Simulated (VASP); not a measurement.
# CdPbS2 (P4/mmm) in VASP: single point with PBEsol

Aim: the single point of CdPbS2 with PBEsol.

Program: VASP 6.6.1. These are calculated values, not measurements. Logs are shortened: lines on timing, memory, paths and dates and some standing lists are left out, and cuts for length are marked.

## 1. The cell of the first run

The structure is tetragonal, space group P4/mmm (No. 123). Conventional cell: a = 4.092 Å, b = 4.092 Å, c = 5.794 Å, α = 90.00°, β = 90.00°, γ = 90.00°. Within 3.8 Å of Cd (site symmetry 4/mmm) lie 6 S at 2.89 to 2.90 Å. Within 3.8 Å of Pb (site symmetry 4/mmm) lie 6 S at 2.89 to 2.90 Å. Within 3.8 Å of S (site symmetry 4/mmm) lie 4 Pb at 2.89 Å and 2 Cd at 2.90 Å. S (site symmetry 4/mmm) has 4 Cd at 2.89 Å and 2 Pb at 2.90 Å within 3.8 Å.

## 2. Single point, PBEsol

INCAR reads:

```
PREC = Accurate
ENCUT = 500
EDIFF = 1E-6
ISMEAR = -1
SIGMA = 0.05
LREAL = False
LASPH = True
NELM = 120
ALGO = Normal
ISIF = 2
LWAVE = False
LCHARG = False
GGA = PS
NBANDS = 27
GGA_COMPAT = False
```

KPOINTS reads:

```
regular mesh
0
Gamma
  5 5 4
```

POSCAR reads:

```
CdPbS2
1.0
    4.0915810000      0.0000000000      0.0000000000
    0.0000000000      4.0915810000      0.0000000000
    0.0000000000      0.0000000000      5.7944270000
Cd Pb S
1 1 2
Direct
    0.0000000000      0.0000000000      0.0000000000
    0.5000000000      0.5000000000      0.5000000000
    0.0000000000      0.0000000000      0.5000000000
    0.5000000000      0.5000000000      0.0000000000
```

Potentials or basis: VASP PAW PBE potentials, release 64 (Cd, Pb_d, S).

The run is started by

```
> cat potpaw_PBE.64/Cd/POTCAR potpaw_PBE.64/Pb_d/POTCAR potpaw_PBE.64/S/POTCAR > POTCAR
> mpirun -np 1 vasp_std > vasp.out
```

OUTCAR:

```text
PREC = Accurate
   ENCUT = 500
   EDIFF = 1E-6
   ISMEAR = -1
   LREAL = False
   LASPH = True
   NELM = 120
   ISIF = 2
   GGA = PS

 ion  position               nearest neighbor table
   1  0.000  0.000  0.000-   4 2.89   4 2.89   4 2.89   4 2.89   3 2.90   3 2.90
   2  0.500  0.500  0.500-   3 2.89   3 2.89   3 2.89   3 2.89   4 2.90   4 2.90
   3  0.000  0.000  0.500-   2 2.89   2 2.89   2 2.89   2 2.89   1 2.90   1 2.90
   4  0.500  0.500  0.000-   1 2.89   1 2.89   1 2.89   1 2.89   2 2.90   2 2.90

  LATTYP: Found a simple tetragonal cell.
 ALAT       =     4.0915810000
 C/A-ratio  =     1.4161828887

  Lattice vectors:

 A1 = (   4.0915810000,   0.0000000000,   0.0000000000)
 A2 = (   0.0000000000,   4.0915810000,   0.0000000000)
 A3 = (   0.0000000000,   0.0000000000,   5.7944270000)

Analysis of symmetry for initial positions (statically):
=====================================================================
 Subroutine PRICEL returns:
 Original cell was already a primitive cell.

 Routine SETGRP: Setting up the symmetry group for a
 simple tetragonal supercell.

 Subroutine GETGRP returns: Found 16 space group operations
 (whereof 16 operations were pure point group operations)
 out of a pool of 16 trial point group operations.

The static configuration has the point symmetry D_4h.

Analysis of symmetry for dynamics (positions and initial velocities):
=====================================================================
 Subroutine PRICEL returns:
 Original cell was already a primitive cell.

 Routine SETGRP: Setting up the symmetry group for a
 simple tetragonal supercell.

 Subroutine GETGRP returns: Found 16 space group operations
 (whereof 16 operations were pure point group operations)
 out of a pool of 16 trial point group operations.

The dynamic configuration has the point symmetry D_4h.

 Subroutine INISYM returns: Found 16 space group operations
 (whereof 16 operations are pure point group operations),
 and found     1 'primitive' translations

----------------------------------------------------------------------------------------

                                     Primitive cell

  volume of cell :      97.0047

  direct lattice vectors                    reciprocal lattice vectors
     4.091581000  0.000000000  0.000000000     0.244404302  0.000000000  0.000000000
     0.000000000  4.091581000  0.000000000     0.000000000  0.244404302  0.000000000
     0.000000000  0.000000000  5.794427000     0.000000000  0.000000000  0.172579618

  length of vectors
     4.091581000  4.091581000  5.794427000     0.244404302  0.244404302  0.172579618

  position of ions in fractional coordinates (direct lattice)
     0.000000000  0.000000000  0.000000000
     0.500000000  0.500000000  0.500000000
     0.000000000  0.000000000  0.500000000
     0.500000000  0.500000000  0.000000000

  ion indices of the primitive-cell ions
   primitive index   ion index
                 1           1
                 2           2
                 3           3
                 4           4

----------------------------------------------------------------------------------------

 KPOINTS: regular mesh

Automatic generation of k-mesh.
 Grid dimensions read from file:
 generate k-points for:    5    5    4

 Generating k-lattice:

  Cartesian coordinates                     Fractional coordinates (reciprocal lattice)
     0.048880860  0.000000000  0.000000000     0.200000000  0.000000000  0.000000000
     0.000000000  0.048880860  0.000000000     0.000000000  0.200000000  0.000000000
     0.000000000  0.000000000  0.043144905     0.000000000  0.000000000  0.250000000

  Length of vectors
     0.048880860  0.048880860  0.043144905

  Shift w.r.t. Gamma in fractional coordinates (k-lattice)
     0.000000000  0.000000000  0.000000000

 Subroutine IBZKPT returns following result:
 ===========================================

 Found     18 irreducible k-points:

 Following reciprocal coordinates:
            Coordinates               Weight
  0.000000  0.000000  0.000000      1.000000
  0.200000  0.000000  0.000000      4.000000
  0.400000  0.000000  0.000000      4.000000
  0.200000  0.200000  0.000000      4.000000
  0.400000  0.200000  0.000000      8.000000
  0.400000  0.400000  0.000000      4.000000
[... 10 lines left out ...]
  0.400000  0.200000  0.500000      8.000000
  0.400000  0.400000  0.500000      4.000000
   k-points           NKPTS =     18   k-points in BZ     NKDIM =     18   number of bands    NBANDS=     27
   number of dos      NEDOS =    301   number of ions     NIONS =      4
   total plane-waves  NPLWV =  37800
   dimension x,y,z NGX =    30 NGY =   30 NGZ =   42
   dimension x,y,z NGXF=    60 NGYF=   60 NGZF=   84
   ions per type =               1   1   2
   NGX,Y,Z   is equivalent  to a cutoff of  12.19, 12.19, 12.05 a.u.
   NGXF,Y,Z  is equivalent  to a cutoff of  24.38, 24.38, 24.10 a.u.
 SYSTEM =  unknown system
   PREC   = accura    normal or accurate (medium, high low for compatibility)
   ISTART =      0    job   : 0-new  1-cont  2-samecut
   ICHARG =      2    charge: 1-file 2-atom 10-const
   ISPIN  =      1    spin polarized calculation?
   LNONCOLLINEAR =      F non collinear calculations
   LSORBIT =      F    spin-orbit coupling
   LASPH  =      T    aspherical Exc in radial PAW
   ENCUT  =  500.0 eV  36.75 Ry    6.06 a.u.   7.46  7.46 10.56*2*pi/ulx,y,z
   NELM   =    120;   NELMIN=  2; NELMDL= -5     # of ELM steps
   EDIFF  = 0.1E-05   stopping-criterion for ELM
   LREAL  =      F    real-space projection
   EDIFFG = 0.1E-04   stopping-criterion for IOM
   NSW    =      0    number of steps for IOM
   IBRION =     -1    ionic relax: 0-MD 1-quasi-New 2-CG
   NFREE  =      0    steps in history (QN), initial steepest desc. (CG)
   ISIF   =      2    stress and relaxation
   ISYM   =      2    0-nonsym 1-usesym 2-fastsym
   POTIM  = 0.5000    time-step for ionic-motion
   TEBEG  =    0.0;   TEEND  =   0.0 temperature during run
   PSTRESS=    0.0 pullay stress
   NELECT =      38.0000    total number of electrons
   NUPDOWN=      -1.0000    fix difference up-down
   EMIN   =  10.00;   EMAX   =-10.00  energy-range for DOS
   EFERMI =   0.00;   METHOD = LEGACY
   ISMEAR =    -1;   SIGMA  =   0.05  broadening in eV -4-tet -1-fermi 0-gaus
   EFERMI_NEDOS =   21; number of points for ismear=-14 and -15
   IALGO  =     38    algorithm
   IMIX   =      4    mixing-type and parameters
     AMIX     =   0.40;   BMIX     =  1.00
     AMIX_MAG =   1.60;   BMIX_MAG =  1.00
  volume/ion in A,a.u.               =      24.25       163.66
  Fermi-wavevector in a.u.,A,eV,Ry     =   1.197857  2.263622 19.522485  1.434862
  Thomas-Fermi vector in A             =   2.333761
   LORBIT       =      0    0 simple, 1 ext, 2 COOP (PROOUT), +10 PAW based schemes
   GGA     = PS    functional components
   LHFCALC =     F    Hartree Fock is set to
   AEXX    =    0.0000 exact exchange contribution
   IVDW    =     0    specifies the selected vdW correction
   LEPSILON=     F    determine dielectric tensor
   LRPA    =     F    only Hartree local field effects (RPA)
 non-spin polarized calculation
  energy-cutoff  :      500.00
  volume of cell :       97.00
 maximum number of plane-waves:      2486
 NGX is ok and might be reduce to    30
   NGX = 15   NGY = 15   NGZ = 21

 number of electron      37.9999981 magnetization

 Free energy of the ion-electron system (eV)
  ---------------------------------------------------
  ext. energy  EPLUGINS =         0.00000000
  ---------------------------------------------------
  free energy    TOTEN  =       -15.76980776 eV

  energy without entropy =      -15.76674988  energy(sigma->0) =      -15.76827882

 E-fermi :   4.2060     XC(G=0): -10.0135

 val. band max:        4.1398195455   @ k =   0.2000   0.2000   0.5000
 cond. band min:       4.4511881949   @ k =   0.4000   0.0000   0.5000
 fundamental gap:      0.3113686493
 Fermi energy:         4.2059680327

 k-point     1 :       0.0000    0.0000    0.0000
  band No.  band energies     occupation
      1     -12.3377      2.00000
      2     -12.2514      2.00000
      3     -12.2053      2.00000
      4     -12.1892      2.00000
      5     -12.1892      2.00000
      6      -9.1483      2.00000
[... 19 lines left out ...]
     26      11.7341      0.00000
     27      11.8283      0.00000

 k-point     2 :       0.2000    0.0000    0.0000
  band No.  band energies     occupation
      1     -12.3180      2.00000
      2     -12.2339      2.00000
      3     -12.2198      2.00000
      4     -12.1969      2.00000
      5     -12.1884      2.00000
      6      -8.9308      2.00000
[... 19 lines left out ...]
     26      11.5647      0.00000
     27      11.6947      0.00000

 k-point     3 :       0.4000    0.0000    0.0000
  band No.  band energies     occupation
      1     -12.2926      2.00000
      2     -12.2430      2.00000
      3     -12.2093      2.00000
      4     -12.1998      2.00000
      5     -12.1870      2.00000
      6      -8.3777      2.00000
[... 19 lines left out ...]
     26      10.0303      0.00000
     27      12.7380      0.00000

 k-point     4 :       0.2000    0.2000    0.0000
  band No.  band energies     occupation
      1     -12.3032      2.00000
      2     -12.2441      2.00000
      3     -12.2183      2.00000
      4     -12.1963      2.00000
      5     -12.1954      2.00000
      6      -8.7174      2.00000
[... 19 lines left out ...]
     26      10.8392      0.00000
     27      11.0428      0.00000

 k-point     5 :       0.4000    0.2000    0.0000
  band No.  band energies     occupation
      1     -12.2943      2.00000
      2     -12.2735      2.00000
      3     -12.2079      2.00000
      4     -12.1941      2.00000
      5     -12.1875      2.00000
      6      -8.2024      2.00000
[... 19 lines left out ...]
     26      11.1294      0.00000
     27      11.3643      0.00000

 k-point     6 :       0.4000    0.4000    0.0000
  band No.  band energies     occupation
      1     -12.3633      2.00000
      2     -12.2584      2.00000
      3     -12.2058      2.00000
      4     -12.2054      2.00000
      5     -12.1614      2.00000
      6      -7.9436      2.00000
[... 264 lines left out ...]
      1     -12.2661      2.00000
      2     -12.2430      2.00000
      3     -12.2110      2.00000
      4     -12.1936      2.00000
      5     -12.1880      2.00000
      6      -8.1362      2.00000
[... 19 lines left out ...]
     26       9.2085      0.00000
     27      13.0702      0.00000

 k-point    16 :       0.2000    0.2000    0.5000
  band No.  band energies     occupation
      1     -12.2757      2.00000
      2     -12.2399      2.00000
      3     -12.2183      2.00000
      4     -12.1977      2.00000
      5     -12.1963      2.00000
      6      -8.3264      2.00000
[... 19 lines left out ...]
     26       9.9162      0.00000
     27      12.2711      0.00000

 k-point    17 :       0.4000    0.2000    0.5000
  band No.  band energies     occupation
      1     -12.2916      2.00000
      2     -12.2451      2.00000
      3     -12.2094      2.00000
      4     -12.1952      2.00000
      5     -12.1848      2.00000
      6      -7.9325      2.00000
[... 19 lines left out ...]
     26      10.2455      0.00000
     27      13.3111      0.00000

 k-point    18 :       0.4000    0.4000    0.5000
  band No.  band energies     occupation
      1     -12.3619      2.00000
      2     -12.2245      2.00000
      3     -12.2070      2.00000
      4     -12.2065      2.00000
      5     -12.1614      2.00000
      6      -7.8850      2.00000
[... 19 lines left out ...]
     26      10.1892      0.00000
     27      13.3802      0.00000

------------------------ aborting loop because EDIFF is reached ----------------------------------------

  FORCE on cell =-STRESS in cart. coord.  units (eV):
  Direction    XX          YY          ZZ          XY          YZ          ZX
  --------------------------------------------------------------------------------------
  -------------------------------------------------------------------------------------
  Total       -2.2174311     -2.2174311     -2.3109902      0.0000000      0.0000000     -0.0000000
  in kB      -36.6241805    -36.6241805    -38.1694480      0.0000000      0.0000000     -0.0000000
  external PRESSURE =     -37.1392697 kB  Pullay stress =       0.0000000 kB

 VOLUME and BASIS-vectors are now :
 -----------------------------------------------------------------------------
  energy-cutoff  :      500.00
  volume of cell :       97.00
      direct lattice vectors                 reciprocal lattice vectors
     4.091581000  0.000000000  0.000000000     0.244404302  0.000000000  0.000000000
     0.000000000  4.091581000  0.000000000     0.000000000  0.244404302  0.000000000
     0.000000000  0.000000000  5.794427000     0.000000000  0.000000000  0.172579618

 POSITION                                       TOTAL-FORCE (eV/Angst)
 -----------------------------------------------------------------------------------
      0.00000      0.00000      0.00000         0.000000      0.000000      0.000000
      2.04579      2.04579      2.89721         0.000000      0.000000      0.000000
      0.00000      0.00000      2.89721         0.000000      0.000000      0.000000
      2.04579      2.04579      0.00000         0.000000      0.000000      0.000000
 -----------------------------------------------------------------------------------
    total drift:                                0.000000      0.000000      0.000000

  FREE ENERGIE OF THE ION-ELECTRON SYSTEM (eV)
  ---------------------------------------------------
  free  energy   TOTEN  =       -15.7698077569 eV

  energy  without entropy=      -15.7667498774  energy(sigma->0) =      -15.76827882
```

Run time: 29 s. Hardware: 1 thread of Intel Xeon 8481C, shared host; peak memory 0.21 GiB.

Results:

| Quantity | Value |
| --- | --- |
| Free energy | -15.7698 eV |
| Pressure | -3.7 GPa |
| Band gap on the k mesh | zero (bands 19 and 20 overlap by 1.11 eV) |

Stress tensor (GPa, compression positive):
```
-3.66  0.00  0.00
 0.00 -3.66  0.00
 0.00  0.00 -3.82
```

Caveat: the cell stands under tension; the PAW data sets were made with another functional, which shifts forces and pressure a little; spin-orbit coupling is left out, which moves the levels of the heavy elements.

The gap in the log of VASP goes by the Fermi energy; the results here count the filled bands.